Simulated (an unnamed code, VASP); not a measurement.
# BAs in two plane-wave programs

Aim: how closely do two programs agree when they are given the same cell, functional and k mesh?

Method: plane waves, with VASP 6.6.1 beside it; band structure at PBE-EpsX, in the unnamed code.

## Step 1: The structure

Symmetry: F-43m, No. 216, cubic system. The conventional cell has a = 4.777 Å, b = 4.777 Å, c = 4.777 Å, α = 90.00°, β = 90.00°, γ = 90.00°. Nearest to B lie 4 As at 2.07 Å. As has 4 B at 2.07 Å nearest. Farther neighbours are not listed.

## Step 2: VASP: band structure, PBE-EpsX

Levels along a path test the potential and the projectors away from the mesh points.

Lines of VASP's logs that name or quote its potential files are left out.

File INCAR:

```
SYSTEM = BAs
PREC = Accurate
ENCUT = 420
EDIFF = 1E-06
NELM = 100
ISMEAR = 0
SIGMA = 0.02
LREAL = .FALSE.
ALGO = Normal
LHFCALC = .TRUE.
AEXX = 0.098
GGA = PE
LASPH = .TRUE.
NBANDS = 10
PRECFOCK = Fast
HFRCUT = -1
LORBIT = 11
LWAVE = .FALSE.
LCHARG = .FALSE.
KPAR = 4
```

File POSCAR:

```
BAs
1.0
    0.0000000000      2.3885000000      2.3885000000
    2.3885000000      0.0000000000      2.3885000000
    2.3885000000      2.3885000000      0.0000000000
B As
1 1
Direct
    0.0000000000      0.0000000000      0.0000000000
    0.2500000000      0.2500000000      0.2500000000
```

File KPOINTS:

```
Automatic mesh
0
Gamma
5 5 5
0 0 0
```

File KPOINTS_OPT:

```
Line mode
6
Line-mode
Reciprocal
  0.00000000   0.00000000   0.00000000 GAMMA
  0.50000000   0.00000000   0.50000000 X

  0.50000000   0.00000000   0.50000000 X
  0.50000000   0.25000000   0.75000000 W

  0.50000000   0.25000000   0.75000000 W
  0.37500000   0.37500000   0.75000000 K

  0.37500000   0.37500000   0.75000000 K
  0.00000000   0.00000000   0.00000000 GAMMA

  0.00000000   0.00000000   0.00000000 GAMMA
  0.50000000   0.50000000   0.50000000 L

  0.50000000   0.50000000   0.50000000 L
  0.62500000   0.25000000   0.62500000 U

  0.62500000   0.25000000   0.62500000 U
  0.50000000   0.25000000   0.75000000 W

  0.50000000   0.25000000   0.75000000 W
  0.50000000   0.50000000   0.50000000 L

  0.50000000   0.50000000   0.50000000 L
  0.37500000   0.37500000   0.75000000 K

  0.62500000   0.25000000   0.62500000 U
  0.50000000   0.00000000   0.50000000 X
```

Potentials, in the order of the species: B and As (PBE family, release 64).

Command:

```console
$ mpirun -np 4 vasp_std
```

Numbers of over 12 decimals in the logs are rounded to 6 here.

Log:

```text
[banner, memory and clock lines left out]
running    4 mpi-ranks, on    1 nodes
 distrk:  each k-point on    1 cores,    4 groups
 distr:  one band on    1 cores,    1 groups

 POSCAR found type information on POSCAR B As
 POSCAR found :  2 types and       2 ions
 LDA part: xc-table for (Slater+PW92), standard interpolation
 found WAVECAR, reading the header
 POSCAR, INCAR and KPOINTS ok, starting setup
 FFT: planning ... GRIDC
 FFT: planning ... GRID_SOFT
 FFT: planning ... GRID
 HFRCUT set to (new)   9.334170
 reading WAVECAR
 the WAVECAR file was read successfully
 initial charge from wavefunction
 entering main loop
       N       E                     dE             d eps       ncg     rms          rms(c)
DAV:   1    -0.124261137624E+02   -0.12426E+02   -0.80843E-02   218   0.197E+00    0.849E-01
DAV:   2    -0.124262082770E+02   -0.94515E-04   -0.61345E-04   222   0.201E-01    0.525E-01
DAV:   3    -0.124261212475E+02    0.87030E-04   -0.69875E-05   218   0.556E-02    0.308E-01
DAV:   4    -0.124260948001E+02    0.26447E-04   -0.12395E-05   216   0.247E-02    0.178E-01
DAV:   5    -0.124260868945E+02    0.79055E-05   -0.36680E-06   228   0.129E-02    0.102E-01
DAV:   6    -0.124260849703E+02    0.19243E-05   -0.11364E-06   130   0.740E-03    0.591E-02
DAV:   7    -0.124260847831E+02    0.18718E-06   -0.41088E-07   112   0.468E-03
   1 F= -.12426085E+02 E0= -.12426085E+02  d E =-.710223E-32
 Start KPOINTS_OPT (optional k-point list driver)
k-point batch [1-10\60]
       N       E                     dE             ncg
DAV:   1     0.177870716821E+03   -0.21836E+04      200
DAV:   2    -0.436614218123E+02   -0.22153E+03      302
DAV:   3    -0.515759527472E+02   -0.79145E+01      246
DAV:   4    -0.516157019320E+02   -0.39749E-01      256
DAV:   5    -0.516158535601E+02   -0.15163E-03      252
DAV:   6    -0.516158537271E+02   -0.16696E-06      260
[...]
k-point batch [51-60\60]
       N       E                     dE             ncg
DAV:   1     0.781250846483E+02   -0.31282E+04      200
DAV:   2    -0.114438602789E+03   -0.19256E+03      262
DAV:   3    -0.121083948324E+03   -0.66453E+01      256
DAV:   4    -0.121122193449E+03   -0.38245E-01      272
DAV:   5    -0.121122268329E+03   -0.74880E-04      254
DAV:   6    -0.121122268407E+03   -0.77341E-07      262
```

From OUTCAR (step 2):

```text
ion  position               nearest neighbor table
   1  0.000  0.000  0.000-   2 2.07   2 2.07   2 2.07   2 2.07
   2  0.250  0.250  0.250-   1 2.07   1 2.07   1 2.07   1 2.07

  LATTYP: Found a face centered cubic cell.
 ALAT       =     4.7770000000

 Subroutine GETGRP returns: Found 24 space group operations
 (whereof 24 operations were pure point group operations)

The static configuration has the point symmetry T_d .

 Found     10 irreducible k-points:

   k-points           NKPTS =     10   k-points in BZ     NKDIM =    125   number of bands    NBANDS=     10

   dimension x,y,z NGX =    24 NGY =   24 NGZ =   24
   dimension x,y,z NGXF=    48 NGYF=   48 NGZF=   48

   ENCUT  =  420.0 eV  30.87 Ry    5.56 a.u.   5.64  5.64  5.64*2*pi/ulx,y,z

   NELECT =       8.0000    total number of electrons

 k-points in reciprocal lattice and weights: Automatic mesh
   0.00000000  0.00000000  0.00000000       0.008
   0.20000000  0.00000000  0.00000000       0.064
   0.40000000  0.00000000  0.00000000       0.064
   0.20000000  0.20000000  0.00000000       0.048
   0.40000000  0.20000000  0.00000000       0.192
  -0.40000000  0.20000000  0.00000000       0.192
  -0.20000000  0.20000000  0.00000000       0.096
   0.40000000  0.40000000  0.00000000       0.048
  -0.40000000  0.40000000  0.00000000       0.096
  -0.40000000  0.40000000  0.20000000       0.192

  exchange ACFDT corr.  =         0.00000000  see jH, gK, PRB 81, 115126

 average (electrostatic) potential at core
       1 -25.4383       2 -47.1424

 E-fermi :   6.0078

 k-point     1 :       0.0000    0.0000    0.0000
  band No.  band energies     occupation
      1     -10.1993      2.00000
      2       5.8455      2.00000
      3       5.8455      2.00000
      4       5.8455      2.00000
      5       9.7094      0.00000
      6       9.7094      0.00000
      7       9.7094      0.00000
      8      11.2776      0.00000
      9      16.1142      0.00000
    ...

 k-point     2 :       0.2000    0.0000    0.0000
  band No.  band energies     occupation
      1      -9.5304      2.00000
      2       1.9415      2.00000
      3       4.9412      2.00000
      4       4.9412      2.00000
      5       9.6786      0.00000
      6      10.8661      0.00000
      7      10.8661      0.00000
      8      13.7983      0.00000
      9      17.6911      0.00000
    ...

 k-point     3 :       0.4000    0.0000    0.0000
  band No.  band energies     occupation
      1      -7.7669      2.00000
      2      -2.4352      2.00000
      3       4.0614      2.00000
      4       4.0614      2.00000
      5       9.2145      0.00000
      6      11.3019      0.00000
      7      11.3019      0.00000
      8      15.4621      0.00000
      9      18.6925      0.00000
    ...

  energy-cutoff  :      420.00
  volume of cell :       27.25
      direct lattice vectors                 reciprocal lattice vectors
     0.000000000  2.388500000  2.388500000    -0.209336404  0.209336404  0.209336404
     2.388500000  0.000000000  2.388500000     0.209336404 -0.209336404  0.209336404
     2.388500000  2.388500000  0.000000000     0.209336404  0.209336404 -0.209336404

 POSITION                                       TOTAL-FORCE (eV/Angst)
 -----------------------------------------------------------------------------------
      0.00000      0.00000      0.00000        -0.000000     -0.000000     -0.000000
      1.19425      1.19425      1.19425         0.000000      0.000000      0.000000
 -----------------------------------------------------------------------------------
    total drift:                                0.000000      0.000000      0.000000

  FREE ENERGIE OF THE ION-ELECTRON SYSTEM (eV)
  ---------------------------------------------------
  free  energy   TOTEN  =       -12.4260847831 eV

  energy  without entropy=      -12.4260847831  energy(sigma->0) =      -12.42608478

 total charge
# of ion       s       p       d       tot
------------------------------------------
    1        0.653   1.185   0.000   1.838
    2        1.174   1.684   0.089   2.947
--------------------------------------------------
tot          1.826   2.869   0.089   4.785

[... 3 further parts left out ...]
```

The k-mesh is coarse for unscreened exact exchange, which converges slowly with it. Spin-orbit coupling is off here; it would split degenerate levels, and it lifts a valence top of As p states by about 0.1 eV.

## Step 3: unnamed code: band structure, PBE-EpsX

The unnamed code runs on its default PAW (the set named soft_2) files.

The same cell, functional, mesh and smearing now go to the unnamed code, which takes its cutoff from its data sets.

File input.yaml:

```yaml
crystal:
  lattice:
    - [0.0, 2.3885, 2.3885]
    - [2.3885, 0.0, 2.3885]
    - [2.3885, 2.3885, 0.0]
  atoms:
    - { symbol: B, position: [0.0, 0.0, 0.0] }
    - { symbol: As, position: [0.25, 0.25, 0.25] }
hamiltonian:
  xc: { exchange: pbe, correlation: pbe, exx: { coeff: 0.098 } }
  pseudopotentials: { kind: paw }
kpoints:
  mp_grid: { grid: [5, 5, 5] }
  band_path:
    path:
      - [0.0, 0.0, 0.0]
      - [0.4, 0.0, 0.4]
      - [0.5, 0.0, 0.5]
      - [0.5, 0.2, 0.7]
      - [0.4, 0.35, 0.75]
      - [0.15, 0.15, 0.3]
      - [0.2, 0.2, 0.2]
      - [0.55, 0.4, 0.55]
      - [0.6, 0.25, 0.65]
      - [0.5, 0.25, 0.75]
      - [0.5, 0.5, 0.5]
      - [0.375, 0.375, 0.75]
      - [0.5, 0.0, 0.5]
    npoints: 1
scf:
  occupations: { method: gaussian, width: 0.02 }
  n_extra_bands: 7
output:
  forces: true
  stress: true
  eigenvalues: true
```

Command:

```console
$ dft run input.yaml --threads 4 --pin off --max-ram 9216MiB --backend cpu --events-out ev --progress --plain --runs-dir out
```

Log:

```text
Warning: output.stress: scf.convergence.dr2_threshold = 1e-7 eV (the SCF's general default) is looser than the 2e-10 eV advised for a printed stress (1e-10 eV for each atom of the cell: 2). What an SCF threshold leaves in a stress goes as its square root, and in the free energy as the threshold itself, and one threshold admits the most on a small cell: [figures from the program's tests cut] Set scf.convergence.dr2_threshold to 2e-10 eV or tighter. The threshold is an SCF's pass mark: one that does not reach it within its budget of iterations ends unconverged, or closes short of it on a stop that the run arms, and scf.convergence.dr2_threshold's page says what that costs each kind of run
Warning: output.stress: scf.exx.energy_threshold = 1e-6 eV is looser than the 2e-8 eV advised for a stress under a hybrid functional (1e-8 eV for each atom of the cell: 2). Every SCF of the exchange loop can meet its threshold on dr2 while the loop round them stops early: no threshold on dr2 bounds what that leaves in the stress. Set scf.exx.energy_threshold to 2e-8 eV or tighter. The threshold is the loop's pass mark: a loop that does not reach it within its budget of cycles ends unconverged, and scf.exx.energy_threshold's page has the law
scf.n_extra_bands = 7 over 9 filled bands (N_el = 18.0): the run solves 16 bands
Engine: dft, aarch64-unknown-linux-gnu
Pseudopotentials: kind: paw
Pseudopotential: B, paw, valence charge 3, recommended cutoff 420 eV (normal), B.paw
Pseudopotential: As, paw, valence charge 15, recommended cutoff 420 eV (normal), As.paw
Functional definition: unnamed
  parameter a_1 = 0.098
  exchange = (1 - a_1)*pbe_x + a_1*exact_x
  correlation = pbe_c
Crystal: 2 atoms, lattice volume = 27.252 Å³
Basis set: ecut = 420 eV, 531 PW (Γ), exchange–correlation on 48×48×48 points (8 copies of the dense FFT grid, shifted against one another)
Bands: 16, of which v1, the nominal top of the filled ones, is band 9 counted from 1 (8 counted from 0)
Symmetry: 24 space group operations
Space group: F-43m (ITA 216), of the structure as read, at distance tolerance 3.0e-5 Å
k-points: 10 of 125 (time reversal used)
Non-local potential: B, projectors of the file, l = 0: 2, l = 1: 2, l = 2: 1
Non-local potential: As, projectors of the file, l = 0: 2, l = 1: 2, l = 2: 3, l = 3: 1
PAW form: soft (Blöchl's): semilocal exchange-correlation on the pseudo side does not see the compensation charge
PAW frozen core: B, regenerated for the run's functional, and the local potential with it (the file was generated under x = pbe(κ = 0.804, μ = 0.219515), c = pbe(β = 0.066725))
PAW frozen core: As, regenerated for the run's functional, and the local potential with it (the file was generated under x = pbe(κ = 0.804, μ = 0.219515), c = pbe(β = 0.066725))
PAW one-centre angular grid: B, 110 points (default); XC on 64 Gauss nodes
PAW one-centre angular grid: As, 590 points (default); XC on 64 Gauss nodes
Initial density: superposition of atomic densities (neutral atoms: chi_scale 0, normalization atom), corrected by the library's trained network
Initial wavefunctions: pseudopotential atomic-orbital guess
Functional: x = pbe(κ = 0.804, μ = 0.219515), c = pbe(β = 0.066725), warm-up for x = 0.902 pbe(κ = 0.804, μ = 0.219515) + 0.098 exact, c = pbe(β = 0.066725)
SCF iter   1: F=—  HF=-5012.043912 eV  |F-HF|=—  |Δ(HF+E_count)|=         —  Δρ=1.23e-3  dr2=3.55e-4  ethr=1.77e-3  ⟨swp⟩=9.4  Hψ=739  notcnv=0
preconditioner: auto → none  [insulator: Δε(μ)=1.184 eV  Ē_g=15.619 eV  σ=0.020 eV  W_gap=1.00  n_scr=8 (ndim 8)  ℏωp=20.1 eV  f_vac=0.001  D(μ)=0.00/eV (n_scr^D=0)]
SCF iter   2: F=-5012.044068 eV  HF=-5012.044025 eV  |F-HF|=4.29e-5  |Δ(HF+E_count)|=   1.13e-4  Δρ=5.52e-4  dr2=6.37e-5  ethr=1.97e-6  ⟨swp⟩=4.1  Hψ=394  notcnv=0  defer=6
SCF 1 stopped early in 2 iterations: F = -5012.044068 eV  dr2 = 6.37e-5
  greatest PAW one-centre occupation: 0.999 electrons in one spin orbital (limit 2), on the As atom at site 1 (counted from 0), in its partial waves of l = 2
Initial density: handed on by an earlier stage of this run
Initial wavefunctions: those handed on with the density
Functional: x = 0.902 pbe(κ = 0.804, μ = 0.219515) + 0.098 exact, c = pbe(β = 0.066725)
Frozen-core exchange: fock
SCF iter   1: F=—  HF=-5012.588373 eV  |F-HF|=—  |Δ(HF+E_count)|=         —  Δρ=2.79e-3  dr2=1.17e-3  ethr=3.54e-6  ⟨swp⟩=5.1  Hψ=666  notcnv=0
preconditioner: auto → none  [insulator: Δε(μ)=1.688 eV  Ē_g=16.628 eV  σ=0.020 eV  W_gap=1.00  n_scr=8 (ndim 8)  ℏωp=20.1 eV  f_vac=0.001  D(μ)=0.00/eV (n_scr^D=0)]
SCF iter   2: F=—  HF=-5012.587350 eV  |F-HF|=—  |Δ(HF+E_count)|=   1.02e-3  Δρ=1.32e-3  dr2=3.28e-4  ethr=3.54e-6  ⟨swp⟩=3.0  Hψ=411  notcnv=0
SCF iter   3: F=—  HF=-5012.587313 eV  |F-HF|=—  |Δ(HF+E_count)|=   3.68e-5  Δρ=6.01e-4  dr2=4.92e-5  ethr=1.23e-6  ⟨swp⟩=2.0  Hψ=250  notcnv=0
SCF iter   4: F=—  HF=-5012.587712 eV  |F-HF|=—  |Δ(HF+E_count)|=   3.99e-4  Δρ=3.79e-4  dr2=1.49e-5  ethr=1.92e-7  ⟨swp⟩=3.0  Hψ=341  notcnv=0
SCF iter   5: F=—  HF=-5012.587708 eV  |F-HF|=—  |Δ(HF+E_count)|=   3.98e-6  Δρ=1.63e-4  dr2=2.74e-6  ethr=8.23e-8  ⟨swp⟩=2.1  Hψ=251  notcnv=0
iter 6 solved again at ethr=6.91e-10 eV; its pass at ethr=1.48e-8 eV (dr2=1.24e-7 eV) is discarded
SCF iter   6: F=-5012.587707 eV  HF=-5012.587707 eV  |F-HF|=5.14e-8  |Δ(HF+E_count)|=   7.69e-7  Δρ=3.36e-5  dr2=2.03e-7  ethr=6.91e-10  ⟨swp⟩=4.0  Hψ=665  notcnv=0  defer=7
SCF 2 stopped early in 6 iterations: F = -5012.587707 eV  dr2 = 2.03e-7
hybrid outer 1: dexx = +3.543e-4 eV, tail = 1.85e-6 eV
Frozen-core exchange: fock
SCF iter   1: F=—  HF=-5012.587724 eV  |F-HF|=—  |Δ(HF+E_count)|=         —  Δρ=1.87e-5  dr2=5.51e-8  ethr=5.15e-8  ⟨swp⟩=3.6  Hψ=341  notcnv=0
preconditioner: auto → none  [insulator: Δε(μ)=1.698 eV  Ē_g=16.629 eV  σ=0.020 eV  W_gap=1.00  n_scr=8 (ndim 8)  ℏωp=20.1 eV  f_vac=0.001  D(μ)=0.00/eV (n_scr^D=0)]
SCF iter   2: F=-5012.587724 eV  HF=-5012.587724 eV  |F-HF|=3.03e-10  |Δ(HF+E_count)|=   1.71e-8  Δρ=2.20e-6  dr2=1.07e-9  ethr=2.81e-10  ⟨swp⟩=3.0  Hψ=332  notcnv=0
SCF 3 converged in 2 iterations: F = -5012.587724 eV  dr2 = 1.07e-9
  Residual-converged pass: ⟨swp⟩=2.6  Hψ=269  notcnv=0  max |occ|·‖R‖ = 2.2e-6 eV (tolerance 2.4e-6 eV)  dr2=1.07e-9  dr2_onsite=2.59e-10  max |Δocc| = 0.0e0
hybrid outer 2: dexx = +7.102e-9 eV, tail = 2.78e-9 eV, Δε = 4.86e-4 eV (about 3.97e-5 eV left of the loop's levels)
NSCF: frozen V_eff on 13 k-points
hybrid SCF converged: 2 outer / 8 inner (+2 warm-up), last move |dexx| = 7.10e-9 eV, tail = 2.78e-9 eV
Stability not checked: this state was not tested for a lower state beside it, because the functional holds exact exchange (a hybrid, or Hartree-Fock), whose exchange loop this test does not read (fock_operator; see scf.lower_state_search)
Free energy (F): -5012.587724 eV
Frozen-core exchange: fock
Harris-Foulkes:  -5012.587724 eV  (|F-HF|=3.03e-10)
Internal energy: -5012.587724 eV  (E = F + TS)
E sigma→0 (E₀):  -5012.587724 eV
Fermi energy:    11.708440 eV
--- Per-component energies (eV) ---
  E_band       = -231.167955
  E_kinetic    = 151.921280
  E_local      = -1694.108955  (includes V_loc(G=0)·N_el)
  E_nonlocal   = -658.122889
  E_hartree    = 940.621521
  E_xc         = -101.478132
  E_vxc        = -107.205165  (∫ρ·V_xc dr)
  E_exx        = -29.032999  (= α·E_x^exact, valence–valence)
  E_paw        = -1896.298582  (= ΣΔE_a)
  E_vpaw       = 253.170208  (= ΣTr[D̂ρ^β])
  E_aug_tail   = 0.000007  (compensation charges beyond the density's cutoff)
  E_ewald      = -1725.774997
  E_core_change = -0.313978  (= ΣΔE_core)
  E_smearing   = -0.000000  (= −TS)
  E_closure    = 0.000000  (closes the sum)
  Σ components = -5012.587724   (vs F -5012.587724, Δ=9.09e-13)
--- Forces (eV/Å), atoms counted from 1 ---
  atom   1  B      0.00000000     0.00000000    -0.00000000
  atom   2  As    -0.00000000    -0.00000000     0.00000000
  max |Σ_I F_I| component: 7.03e-16 eV/Å
--- Stress (GPa, compression-positive) ---
        1.574417       0.000000      -0.000000
       -0.000000       1.574417       0.000000
       -0.000000       0.000000       1.574417
  P = ⅓ Tr σ = 1.5744 GPa (15.744 kbar)
--- Band table (eV; the first three rows and the last of 10) ---
  k-point 0: bands = [... 5 lower, -5.1961, 10.8595, 10.8595, 10.8595, 14.7255, 14.7255, 14.7255, 16.2725, ... 3 higher]
  k-point 1: bands = [... 5 lower, -4.5207, 6.9484, 9.9532, 9.9532, 14.6837, 15.8840, 15.8840, 18.8080, ... 3 higher]
  k-point 2: bands = [... 5 lower, -2.7584, 2.5767, 9.0742, 9.0742, 14.2196, 16.3250, 16.3250, 20.4803, ... 3 higher]
  k-point 9: bands = [... 5 lower, -1.3123, 2.8701, 5.1672, 6.5341, 15.9169, 16.8313, 17.6683, 21.3785, ... 3 higher]
```

It took 30 s on 4 threads of Arm Neoverse N1, shared host; peak memory 0.67 GiB; 95 s of CPU time.

## Step 4: Comparison

Known differences besides the PAW data sets themselves: exact exchange at q = 0 is treated differently, which shows on coarse meshes; VASP keeps PBE cores, the unnamed code makes them for the functional; the data sets hold 18 valence electrons in the unnamed code (default PAW (the set named soft_2) files) and 8 in VASP; VASP takes a coarser grid for exact exchange (PRECFOCK = Fast). Total energies have different zeros and are not compared.

Both answers:

```csv
quantity,unnamed code,VASP,difference
gap over the path points (eV),1.698,1.700,-0.002
```

Levels at points of the path, from each program's valence-band top (eV; 3 filled, then empty):

| k (reciprocal lattice) | unnamed code | VASP |
| --- | --- | --- |
| 0.000 0.000 0.000 | 0.00 0.00 0.00 3.87 3.87 3.87 | 0.00 0.00 0.00 3.86 3.86 3.86 |
| 0.400 0.000 0.400 | -7.66 -4.02 -4.02 1.70 2.81 11.29 | -7.66 -4.02 -4.02 1.70 2.81 11.26 |
| 0.500 0.000 0.500 | -8.94 -4.25 -4.25 1.95 1.98 12.31 | -8.94 -4.25 -4.25 1.95 1.99 12.28 |
| 0.500 0.200 0.700 | -8.52 -5.58 -5.32 5.15 5.53 8.58 | -8.52 -5.57 -5.31 5.14 5.52 8.56 |
| 0.400 0.350 0.750 | -8.53 -6.17 -3.80 2.84 6.25 9.73 | -8.53 -6.17 -3.80 2.84 6.24 9.71 |
| 0.150 0.150 0.300 | -4.22 -2.98 -0.73 4.60 4.96 5.78 | -4.21 -2.97 -0.73 4.61 4.95 5.78 |
| 0.200 0.200 0.200 | -3.91 -0.91 -0.91 3.82 5.02 5.02 | -3.90 -0.90 -0.90 3.83 5.02 5.02 |
| 0.550 0.400 0.550 | -8.92 -3.73 -2.44 3.84 5.94 6.61 | -8.92 -3.72 -2.44 3.84 5.93 6.59 |
| 0.600 0.250 0.650 | -8.53 -6.17 -3.80 2.84 6.25 9.73 | -8.53 -6.17 -3.80 2.84 6.24 9.71 |
| 0.500 0.250 0.750 | -8.46 -5.71 -5.41 5.91 6.70 7.44 | -8.46 -5.71 -5.41 5.89 6.70 7.42 |

Among the levels compared (up to four filled and three empty ones at each point), filled levels agree within 7 meV and empty ones within 34 meV.

## Step 5: What came out

* difference in gap over the path points (band structure, PBE-EpsX): -0.0025 eV

**Reading.** The difference in gap over the path points is -0.0025 eV (band structure, PBE-EpsX), within the 0.08 eV picked in this series as the mark of a large difference. Differences of this kind measure data sets and numerical settings, not the functional's error against experiment.

[Lines on the potential files, build, host, timing and source positions are cut from VASP's logs without a mark.]

[Logs are printed without paths, hosts, clocks, repeated set-up lines and the standing remarks that a program may print on its own settings, such as how far it seeks lower states.]

[Hosts, paths, dates, database ids (printed as entryN), source tags and the programs' standing remarks are cut or masked in the printed files.]
